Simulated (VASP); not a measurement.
# Which magnetic order does EuMg2Sb2 take?, part 2 of 4

Aim: compare collinear orders of EuMg2Sb2. The start is a cell from a database of measured crystal structures.

VASP 6.6.1, plane waves and PAW; the level of theory is named at each step.

So far. Step 2 (Magnetic order, 5 atoms, start order ferro): The largest moment at the end is 6.74 μB, and the moments of the cell sum to 7.00 μB.

## (3) Magnetic order, 10 atoms, start order antiferro q=(0,1/2,0)

This step: PBE, DFT+U (Eu f 6 eV), spin-polarised, from moments of both signs; plane waves and PAW (Eu, Mg, Sb) (VASP 6.6.1).

System of this step: EuMg2Sb2. It takes space group P-3m1 (No. 164, trigonal). The conventional cell has a = 4.695 Å, b = 4.695 Å, c = 7.724 Å, α = 90.00°, β = 90.00°, γ = 120.00°. Nearest to Eu lie 6 Sb at 3.34 Å. Mg has 4 Sb at 2.86 to 2.92 Å nearest. Nearest to Sb lie 4 Mg at 2.86 to 2.92 Å and 3 Eu at 3.34 Å. Farther neighbours are not listed.

INCAR reads:

```
SYSTEM = EuMg2Sb2
PREC = Accurate
ENCUT = 420
EDIFF = 1E-06
NELM = 150
ISMEAR = -1
SIGMA = 0.15
LREAL = .FALSE.
ALGO = Normal
GGA = PE
NBANDS = 43
ISPIN = 2
MAGMOM = 7 -7 0 0 0 0 0 0 0 0
LDAU = .TRUE.
LDAUTYPE = 2
LDAUL = 3 -1 -1
LDAUU = 6 0 0
LDAUJ = 0 0 0
LDAUPRINT = 1
LASPH = .TRUE.
LMAXMIX = 6
AMIX = 0.2
BMIX = 1E-04
AMIX_MAG = 0.8
BMIX_MAG = 1E-04
LORBIT = 11
LWAVE = .FALSE.
LCHARG = .TRUE.
KPAR = 4
```

POSCAR reads:

```
EuMg2Sb2
1.0
    4.6950000000      0.0000000000      0.0000000000
   -4.6950000000      8.1319785416      0.0000000000
    0.0000000000      0.0000000000      7.7240000000
Eu Mg Sb
2 4 4
Direct
    0.0000000000      0.0000000000      0.0000000000
    0.0000000000      0.5000000000      0.0000000000
    0.3333333333      0.3333333334      0.6308000000
    0.3333333333      0.8333333333      0.6308000000
    0.6666666667      0.1666666666      0.3692000000
    0.6666666667      0.6666666666      0.3692000000
    0.6666666667      0.1666666666      0.7471000000
    0.6666666667      0.6666666666      0.7471000000
    0.3333333333      0.3333333334      0.2529000000
    0.3333333333      0.8333333333      0.2529000000
```

KPOINTS reads:

```
Automatic mesh
0
Gamma
8 4 6
0 0 0
```

The projector-augmented-wave data sets are Eu, Mg and Sb (PBE family, release 64).

The run is started by

```
$ mpirun -np 4 vasp_std
```

Output:

```text
[banner, memory and clock lines left out]
running    4 mpi-ranks, on    1 nodes
 distrk:  each k-point on    1 cores,    4 groups
 distr:  one band on    1 cores,    1 groups

 POSCAR found type information on POSCAR EuMgSb
 POSCAR found :  3 types and      10 ions
 LDA part: xc-table for (Slater+PW92), standard interpolation
 POSCAR, INCAR and KPOINTS ok, starting setup
 FFT: planning ... GRIDC
 FFT: planning ... GRID_SOFT
 FFT: planning ... GRID
 WAVECAR not read
 entering main loop
       N       E                     dE             d eps       ncg     rms          rms(c)
DAV:   1     0.525779991366E+03    0.52578E+03   -0.17657E+04 14019   0.306E+03
DAV:   2     0.120235020364E+03   -0.40554E+03   -0.37061E+03 17006   0.546E+02
DAV:   3    -0.227668165152E+02   -0.14300E+03   -0.13858E+03 16137   0.217E+02
DAV:   4    -0.382399239438E+02   -0.15473E+02   -0.15393E+02 20984   0.722E+01
DAV:   5    -0.402565443018E+02   -0.20166E+01   -0.20117E+01 21849   0.259E+01    0.527E+01
DAV:   6    -0.515904991359E+02   -0.11334E+02   -0.55019E+00 21837   0.262E+01    0.246E+01
DAV:   7    -0.516075645451E+02   -0.17065E-01   -0.39689E+00 22608   0.437E+01    0.186E+01
DAV:   8    -0.515734710215E+02    0.34094E-01   -0.55444E-01 22176   0.140E+01    0.128E+01
DAV:   9    -0.515509357205E+02    0.22535E-01   -0.17367E-01 21232   0.758E+00    0.114E+01
DAV:  10    -0.515694596631E+02   -0.18524E-01   -0.12294E-01 20968   0.640E+00    0.729E+00
DAV:  11    -0.515720780657E+02   -0.26184E-02   -0.74568E-02 21328   0.620E+00    0.393E+00
DAV:  12    -0.515770257969E+02   -0.49477E-02   -0.17312E-02 16672   0.700E-01    0.262E+00
DAV:  13    -0.515800066715E+02   -0.29809E-02   -0.10995E-02 21472   0.854E-01    0.220E+00
DAV:  14    -0.515784504876E+02    0.15562E-02   -0.63061E-03 19600   0.152E+00    0.113E+00
DAV:  15    -0.515787970771E+02   -0.34659E-03   -0.33697E-03 21184   0.286E-01    0.218E-01
DAV:  16    -0.515788739203E+02   -0.76843E-04   -0.72912E-04 19904   0.144E-01    0.209E-01
DAV:  17    -0.515788961433E+02   -0.22223E-04   -0.22812E-04 17448   0.911E-02    0.241E-01
DAV:  18    -0.515789388645E+02   -0.42721E-04   -0.11382E-04 20320   0.141E-01    0.526E-01
DAV:  19    -0.515789347361E+02    0.41284E-05   -0.74705E-05 20936   0.976E-02    0.747E-01
DAV:  20    -0.515789205072E+02    0.14229E-04   -0.33347E-05 18448   0.382E-02    0.436E-01
DAV:  21    -0.515789192279E+02    0.12792E-05   -0.12482E-05 16104   0.208E-02    0.396E-01
DAV:  22    -0.515789174248E+02    0.18031E-05   -0.17116E-06  9912   0.275E-02    0.329E-01
DAV:  23    -0.515789165941E+02    0.83068E-06   -0.12762E-06  9944   0.180E-02
   1 F= -.51578917E+02 E0= -.51567179E+02  d E =-.234754E-01  mag=    -0.0000
```

The job ended after 6.9 min (4 MPI ranks of AMD EPYC 9R45, shared host; peak memory 4.3 GiB).

OUTCAR, selected parts (step 3):

```text
  LATTYP: Found a simple orthorhombic cell.
 ALAT       =     4.6950000000
 B/A-ratio  =     1.6451544196
 C/A-ratio  =     1.7320508076

 Subroutine GETGRP returns: Found  4 space group operations
 (whereof  4 operations were pure point group operations)

The static configuration has the point symmetry C_2h.

 Found     66 irreducible k-points:

   k-points           NKPTS =     66   k-points in BZ     NKDIM =     66   number of bands    NBANDS=     43

   dimension x,y,z NGX =    32 NGY =   64 NGZ =   54
   dimension x,y,z NGXF=    64 NGYF=  128 NGZF=  108

   ENCUT  =  420.0 eV  30.87 Ry    5.56 a.u.   7.85 15.69 12.91*2*pi/ulx,y,z

   NELECT =      62.0000    total number of electrons

atom =   1  type =  1  l = 3

 onsite density matrix

spin component  1

  0.9765  0.0000 -0.0000 -0.0006  0.0000  0.0001  0.0000
  0.0000  0.9762  0.0000 -0.0000  0.0010 -0.0000 -0.0001
 -0.0000  0.0000  0.9771  0.0000  0.0000  0.0008 -0.0000
 -0.0006 -0.0000  0.0000  0.9780  0.0000  0.0000 -0.0000
  0.0000  0.0010  0.0000  0.0000  0.9769 -0.0000  0.0001
  0.0001 -0.0000  0.0008  0.0000 -0.0000  0.9763 -0.0000
  0.0000 -0.0001 -0.0000 -0.0000  0.0001 -0.0000  0.9783

spin component  2

  0.0007 -0.0000 -0.0000  0.0006  0.0000 -0.0000 -0.0000
 -0.0000  0.0012 -0.0000  0.0000 -0.0003 -0.0000 -0.0000
 -0.0000 -0.0000  0.0006 -0.0000 -0.0000 -0.0003  0.0000
  0.0006  0.0000 -0.0000  0.0006  0.0000 -0.0000 -0.0000
  0.0000 -0.0003 -0.0000  0.0000  0.0006 -0.0000  0.0000
 -0.0000 -0.0000 -0.0003 -0.0000 -0.0000  0.0013  0.0000
 -0.0000 -0.0000  0.0000 -0.0000  0.0000  0.0000  0.0004

 occupancies and eigenvectors

  o =  0.0000  v =  0.0000  0.0000  0.0000  0.0000  0.0000  0.0000  0.0000 -0.6944 -0.0000  0.0023  0.7196  0.0000  0.0007 -0.0000      0.0000  0.0000  0.0000  0.0000  0.0000  0.0000  0.0000  0.0000  0.0000  0.0000  0.0000  0.0000  0.0000  0.0000
  o =  0.0004  v =  0.0000  0.0000  0.0000  0.0000  0.0000  0.0000  0.0000 -0.0000 -0.0410 -0.0000  0.0000 -0.1197 -0.0000  0.9920      0.0000  0.0000  0.0000  0.0000  0.0000  0.0000  0.0000  0.0000  0.0000  0.0000  0.0000  0.0000  0.0000  0.0000
  o =  0.0005  v =  0.0000  0.0000  0.0000  0.0000  0.0000  0.0000  0.0000  0.0000  0.3558  0.0000 -0.0000  0.9260  0.0000  0.1264      0.0000  0.0000  0.0000  0.0000  0.0000  0.0000  0.0000  0.0000  0.0000  0.0000  0.0000  0.0000  0.0000  0.0000
  o =  0.0005  v =  0.0000  0.0000  0.0000  0.0000  0.0000  0.0000  0.0000  0.0101 -0.0000  0.9363  0.0063 -0.0000  0.3509  0.0000      0.0000  0.0000  0.0000  0.0000  0.0000  0.0000  0.0000  0.0000  0.0000  0.0000  0.0000  0.0000  0.0000  0.0000
  o =  0.0012  v =  0.0000  0.0000  0.0000  0.0000  0.0000  0.0000  0.0000  0.7178  0.0000 -0.0357  0.6926  0.0000  0.0621  0.0000      0.0000  0.0000  0.0000  0.0000  0.0000  0.0000  0.0000  0.0000  0.0000  0.0000  0.0000  0.0000  0.0000  0.0000
  o =  0.0014  v =  0.0000  0.0000  0.0000  0.0000  0.0000  0.0000  0.0000 -0.0000  0.9337 -0.0000 -0.0000 -0.3581  0.0000 -0.0046      0.0000  0.0000  0.0000  0.0000  0.0000  0.0000  0.0000  0.0000  0.0000  0.0000  0.0000  0.0000  0.0000  0.0000
  o =  0.0014  v =  0.0000  0.0000  0.0000  0.0000  0.0000  0.0000  0.0000  0.0510  0.0000  0.3493  0.0489 -0.0000 -0.9343 -0.0000      0.0000  0.0000  0.0000  0.0000  0.0000  0.0000  0.0000  0.0000  0.0000  0.0000  0.0000  0.0000  0.0000  0.0000
  o =  0.9755  v =  0.0000  0.8111  0.0000  0.0000 -0.5833 -0.0000  0.0433  0.0000  0.0000  0.0000  0.0000  0.0000  0.0000  0.0000      0.0000  0.0000  0.0000  0.0000  0.0000  0.0000  0.0000  0.0000  0.0000  0.0000  0.0000  0.0000  0.0000  0.0000
  o =  0.9757  v = -0.1458  0.0000 -0.5162 -0.0467 -0.0000  0.8427  0.0000  0.0000  0.0000  0.0000  0.0000  0.0000  0.0000  0.0000      0.0000  0.0000  0.0000  0.0000  0.0000  0.0000  0.0000  0.0000  0.0000  0.0000  0.0000  0.0000  0.0000  0.0000
  o =  0.9763  v =  0.9372 -0.0000 -0.1203  0.3098  0.0000  0.1056 -0.0000  0.0000  0.0000  0.0000  0.0000  0.0000  0.0000  0.0000      0.0000  0.0000  0.0000  0.0000  0.0000  0.0000  0.0000  0.0000  0.0000  0.0000  0.0000  0.0000  0.0000  0.0000
  o =  0.9776  v = -0.0598 -0.0000 -0.8469  0.0319 -0.0000 -0.5273 -0.0000  0.0000  0.0000  0.0000  0.0000  0.0000  0.0000  0.0000      0.0000  0.0000  0.0000  0.0000  0.0000  0.0000  0.0000  0.0000  0.0000  0.0000  0.0000  0.0000  0.0000  0.0000
  o =  0.9777  v =  0.0000 -0.5836  0.0000 -0.0000 -0.8120  0.0000 -0.0051  0.0000  0.0000  0.0000  0.0000  0.0000  0.0000  0.0000      0.0000  0.0000  0.0000  0.0000  0.0000  0.0000  0.0000  0.0000  0.0000  0.0000  0.0000  0.0000  0.0000  0.0000
  o =  0.9782  v =  0.3110  0.0000 -0.0424 -0.9491  0.0000 -0.0247  0.0000  0.0000  0.0000  0.0000  0.0000  0.0000  0.0000  0.0000      0.0000  0.0000  0.0000  0.0000  0.0000  0.0000  0.0000  0.0000  0.0000  0.0000  0.0000  0.0000  0.0000  0.0000
  o =  0.9783  v = -0.0000 -0.0382  0.0000  0.0000  0.0211  0.0000  0.9990  0.0000  0.0000  0.0000  0.0000  0.0000  0.0000  0.0000      0.0000  0.0000  0.0000  0.0000  0.0000  0.0000  0.0000  0.0000  0.0000  0.0000  0.0000  0.0000  0.0000  0.0000

atom =   2  type =  1  l = 3

 onsite density matrix

spin component  1

  0.0007 -0.0000 -0.0000  0.0006  0.0000 -0.0000  0.0000
 -0.0000  0.0012  0.0000  0.0000 -0.0003 -0.0000 -0.0000
 -0.0000  0.0000  0.0006 -0.0000 -0.0000 -0.0003  0.0000
[...]
o =  0.9776  v =  0.0000  0.0000  0.0000  0.0000  0.0000  0.0000  0.0000  0.0598  0.0000  0.8469 -0.0319  0.0000  0.5273 -0.0000      0.0000  0.0000  0.0000  0.0000  0.0000  0.0000  0.0000  0.0000  0.0000  0.0000  0.0000  0.0000  0.0000  0.0000
  o =  0.9777  v =  0.0000  0.0000  0.0000  0.0000  0.0000  0.0000  0.0000  0.0000 -0.5836  0.0000  0.0000 -0.8120  0.0000 -0.0051      0.0000  0.0000  0.0000  0.0000  0.0000  0.0000  0.0000  0.0000  0.0000  0.0000  0.0000  0.0000  0.0000  0.0000
  o =  0.9782  v =  0.0000  0.0000  0.0000  0.0000  0.0000  0.0000  0.0000 -0.3110  0.0000  0.0424  0.9491  0.0000  0.0247 -0.0000      0.0000  0.0000  0.0000  0.0000  0.0000  0.0000  0.0000  0.0000  0.0000  0.0000  0.0000  0.0000  0.0000  0.0000
  o =  0.9783  v =  0.0000  0.0000  0.0000  0.0000  0.0000  0.0000  0.0000  0.0000 -0.0382  0.0000  0.0000  0.0211  0.0000  0.9990      0.0000  0.0000  0.0000  0.0000  0.0000  0.0000  0.0000  0.0000  0.0000  0.0000  0.0000  0.0000  0.0000  0.0000

 E-fermi :   4.1191

 spin component 1
 k-point     1 :       0.0000    0.0000    0.0000
  band No.  band energies     occupation
    ...
     27       2.6238      0.99995
     28       2.7050      0.99992
     29       3.7335      0.92895
     30       3.7360      0.92787
     31       3.8220      0.87877
     32       4.4838      0.08083
     33       5.2538      0.00052
     34       5.4211      0.00017
     35       5.9623      0.00000
     36       6.2260      0.00000
    ...

 k-point     2 :       0.1250   -0.0000    0.0000
  band No.  band energies     occupation
    ...
     27       2.6453      0.99995
     28       2.6593      0.99994
     29       2.9571      0.99957
     30       3.4918      0.98496
     31       3.5926      0.97098
     32       5.2088      0.00070
     33       5.5711      0.00006
     34       5.7330      0.00002
     35       6.2849      0.00000
     36       6.3986      0.00000
    ...

 k-point     3 :       0.2500   -0.0000    0.0000
  band No.  band energies     occupation
    ...
     27       2.6322      0.99995
     28       2.6729      0.99994
     29       2.7226      0.99991
     30       3.0696      0.99909
     31       3.0956      0.99891
     32       5.0950      0.00149
     33       5.9890      0.00000
     34       6.1586      0.00000
     35       6.4522      0.00000
     36       6.5397      0.00000
    ...

 k-point     4 :       0.3750   -0.0000    0.0000
  band No.  band energies     occupation
    ...
     27       2.6422      0.99995
     28       2.6677      0.99994
     29       2.6776      0.99993
     30       2.7049      0.99992
     31       2.7769      0.99987
     32       4.6492      0.02837
     33       5.2166      0.00066
     34       6.3704      0.00000
     35       6.3789      0.00000
     36       6.6669      0.00000
    ...

  Total        2.1518171      2.1655886      1.6637847      0.0000000      0.0039063      0.0000000
  in kB       11.6907361     11.7655562      9.0392753      0.0000000      0.0212230      0.0000000
  external PRESSURE =      10.8318559 kB  Pullay stress =       0.0000000 kB

  energy-cutoff  :      420.00
  volume of cell :      294.90
      direct lattice vectors                 reciprocal lattice vectors
     4.695000000  0.000000000  0.000000000     0.212992545  0.122971303  0.000000000
    -4.695000000  8.131978542  0.000000000     0.000000000  0.122971303  0.000000000
     0.000000000  0.000000000  7.724000000     0.000000000  0.000000000  0.129466598

 POSITION                                       TOTAL-FORCE (eV/Angst)
 -----------------------------------------------------------------------------------
      0.00000      0.00000      0.00000        -0.000000      0.000000     -0.000000
     -2.34750      4.06599      0.00000         0.000000      0.000000     -0.000000
     -0.00000      2.71066      4.87230        -0.000000     -0.000325     -0.052413
     -2.34750      6.77665      4.87230        -0.000000     -0.000325     -0.052413
      2.34750      1.35533      2.85170        -0.000000      0.000325      0.052413
      0.00000      5.42132      2.85170        -0.000000      0.000325      0.052413
      2.34750      1.35533      5.77060         0.000000     -0.000292      0.028431
      0.00000      5.42132      5.77060         0.000000     -0.000292      0.028431
     -0.00000      2.71066      1.95340        -0.000000      0.000292     -0.028431
     -2.34750      6.77665      1.95340        -0.000000      0.000292     -0.028431
 -----------------------------------------------------------------------------------
    total drift:                               -0.000000      0.000000      0.000000

  FREE ENERGIE OF THE ION-ELECTRON SYSTEM (eV)
  ---------------------------------------------------
  free  energy   TOTEN  =       -51.5789165941 eV

  energy  without entropy=      -51.5554411730  energy(sigma->0) =      -51.56717888

 total charge
# of ion       s       p       d       f       tot
--------------------------------------------------
    1        2.031   5.768   0.239   6.837  14.876
    2        2.031   5.768   0.239   6.837  14.876
    3        0.178   0.133   0.021   0.000   0.333
    4        0.178   0.133   0.021   0.000   0.333
    5        0.178   0.133   0.021   0.000   0.333
    6        0.178   0.133   0.021   0.000   0.333
    7        1.109   1.439   0.009   0.000   2.558
    8        1.109   1.439   0.009   0.000   2.558
    9        1.109   1.439   0.009   0.000   2.558
   10        1.109   1.439   0.009   0.000   2.558
--------------------------------------------------
tot          9.214  17.826   0.599  13.674  41.313

 magnetization (x)
# of ion       s       p       d       f       tot
--------------------------------------------------
    1       -0.013  -0.117   0.048   6.827   6.745
    2        0.013   0.117  -0.048  -6.827  -6.745
    3       -0.000  -0.001  -0.000   0.000  -0.002
    4        0.000   0.001   0.000   0.000   0.002
    5        0.000   0.001   0.000   0.000   0.002
    6       -0.000  -0.001  -0.000   0.000  -0.002
    7       -0.001  -0.004   0.000   0.000  -0.004
    8        0.001   0.004  -0.000   0.000   0.004
    9        0.001   0.004  -0.000   0.000   0.004
   10       -0.001  -0.004   0.000   0.000  -0.004
--------------------------------------------------
tot          0.000   0.000   0.000   0.000   0.000

[... 6 further parts left out ...]
```

The magnetic state follows from one typed start and may not be the lowest.

This step gave:

```
electronic cycles              : 23
electrons                      : 62
free energy (TOTEN)            : -51.5789 eV
energy at zero smearing        : -51.5672 eV
Fermi energy                   : 4.119 eV
gap on the k-mesh              : 0.6409 eV
least direct gap on the k-mesh : 0.6618 eV
```

Spin moment in the PAW sphere by atom:

```csv
atom,spin moment in the PAW sphere (μB)
Eu1,6.75
Eu2,-6.75
Mg3,0.00
Mg4,0.00
Mg5,0.00
Mg6,0.00
Sb7,0.00
Sb8,0.00
Sb9,0.00
Sb10,0.00
```

Force by atom:

```csv
atom,x (eV/Å),y (eV/Å),z (eV/Å),size
Eu1,0.0000,0.0000,0.0000,0.0000
Eu2,0.0000,0.0000,0.0000,0.0000
Mg3,0.0000,-0.0003,-0.0524,0.0524
Mg4,0.0000,-0.0003,-0.0524,0.0524
Mg5,0.0000,0.0003,0.0524,0.0524
Mg6,0.0000,0.0003,0.0524,0.0524
Sb7,0.0000,-0.0003,0.0284,0.0284
Sb8,0.0000,-0.0003,0.0284,0.0284
Sb9,0.0000,0.0003,-0.0284,0.0284
Sb10,0.0000,0.0003,-0.0284,0.0284
```

Spin density in the bc plane at fractional x = 0.333, with atoms of Mg and Sb within 0.2 Å of it.

Ten even steps from '_' (-1.66 × 1e-2 e/Å³) to '@' (1.64 × 1e-2 e/Å³), each cell a mean:
```
##@@@@@@##**++++++======--::____..::--====++++++++**
##%%%%%%##**++++++======----......----====++++++++**
****####**++++++++========----::----======++++++++++
++******++++++++++============----========++++++++++
++++++++++++++++++========================++++++++++
++++++==========++============++++++++++++++++++++++
++++========================++++++++++++++++++++++++
++++==========================++++++++++++++++++++++
++++==========================++++++++++++++++++++++
++++========++++++++==========++++++++======++++++++
++++++++++++++++++++==========++++++==========++++++
++++++++++++++++++==========================++++++++
++++++++++++++++++========================++++++++++
++++++++++++==========================++++++++++++++
++++++++++========++++++++==========++++++++++======
++++++++++==========++++++==========++++++++++======
++++++++++++++====++++++==============++++++======++
**********++++++++++++++====--------==============++
**######****++++++++====----::::::----========++++**
##%%%%%%##**++++++======--::......::--======++++++**
%%@@@@@@##**++++++======--..______::--====++++++****
```
Columns run along b (9.4 Å), rows up along c (7.7 Å). Atoms in or near the plane, at fractional coordinates: Mg at (0.33, 0.63), Mg at (0.83, 0.63), Sb at (0.33, 0.25), Sb at (0.83, 0.25).

Valence density in the bc plane at fractional x = 0.333, with atoms of Mg and Sb within 0.2 Å of it. It is the smooth field of the valence electrons, not physical close to the nuclei.

Values in e/Å³, 11 rows by 16 columns, each cell a mean:
```
 0.09  0.13  0.09  0.05  0.04  0.03  0.04  0.05  0.09  0.13  0.09  0.05  0.04  0.03  0.04  0.05
 0.13  0.16  0.13  0.08  0.05  0.04  0.05  0.08  0.13  0.16  0.13  0.08  0.05  0.04  0.05  0.08
 0.17  0.20  0.17  0.12  0.08  0.06  0.08  0.12  0.17  0.20  0.17  0.12  0.08  0.05  0.08  0.12
 0.14  0.15  0.14  0.11  0.06  0.03  0.06  0.11  0.14  0.15  0.14  0.11  0.06  0.03  0.06  0.11
 0.08  0.08  0.08  0.08  0.06  0.04  0.06  0.08  0.08  0.08  0.08  0.08  0.06  0.04  0.06  0.08
 0.05  0.05  0.05  0.08  0.12  0.15  0.12  0.08  0.05  0.05  0.05  0.08  0.12  0.15  0.12  0.08
 0.07  0.05  0.07  0.15  0.28  0.33  0.28  0.15  0.07  0.05  0.07  0.15  0.28  0.33  0.28  0.15
 0.11  0.07  0.11  0.27  0.30  0.04  0.29  0.27  0.11  0.07  0.11  0.27  0.30  0.03  0.30  0.28
 0.11  0.06  0.11  0.28  0.28 -0.06  0.27  0.28  0.11  0.07  0.11  0.28  0.28 -0.06  0.28  0.28
 0.08  0.06  0.08  0.16  0.29  0.33  0.29  0.16  0.08  0.06  0.08  0.16  0.29  0.33  0.29  0.16
 0.08  0.11  0.08  0.07  0.09  0.11  0.09  0.07  0.08  0.11  0.08  0.07  0.09  0.11  0.09  0.07
```
Columns run along b (9.4 Å), rows up along c (7.7 Å). Atoms in or near the plane, at fractional coordinates: Mg at (0.33, 0.63), Mg at (0.83, 0.63), Sb at (0.33, 0.25), Sb at (0.83, 0.25).

The largest moment at the end is 6.75 μB, and the moments of the cell sum to 0.00 μB.

(Continued in part 3 of 4.)

[Lines on the potential files, build, host, timing and source positions are cut from VASP's logs without a mark.]

[Logs are printed without paths, hosts, clocks, repeated set-up lines and the standing remarks that a program may print on its own settings, such as how far it seeks lower states.]

[Hosts, paths, dates, database ids (printed as entryN), source tags and the programs' standing remarks are cut or masked in the printed files.]

[Runs that stopped without an error message from VASP are left out.]

[In band tables of VASP the shares of atoms and orbitals are scaled to a sum of 1 inside the atoms' spheres.]
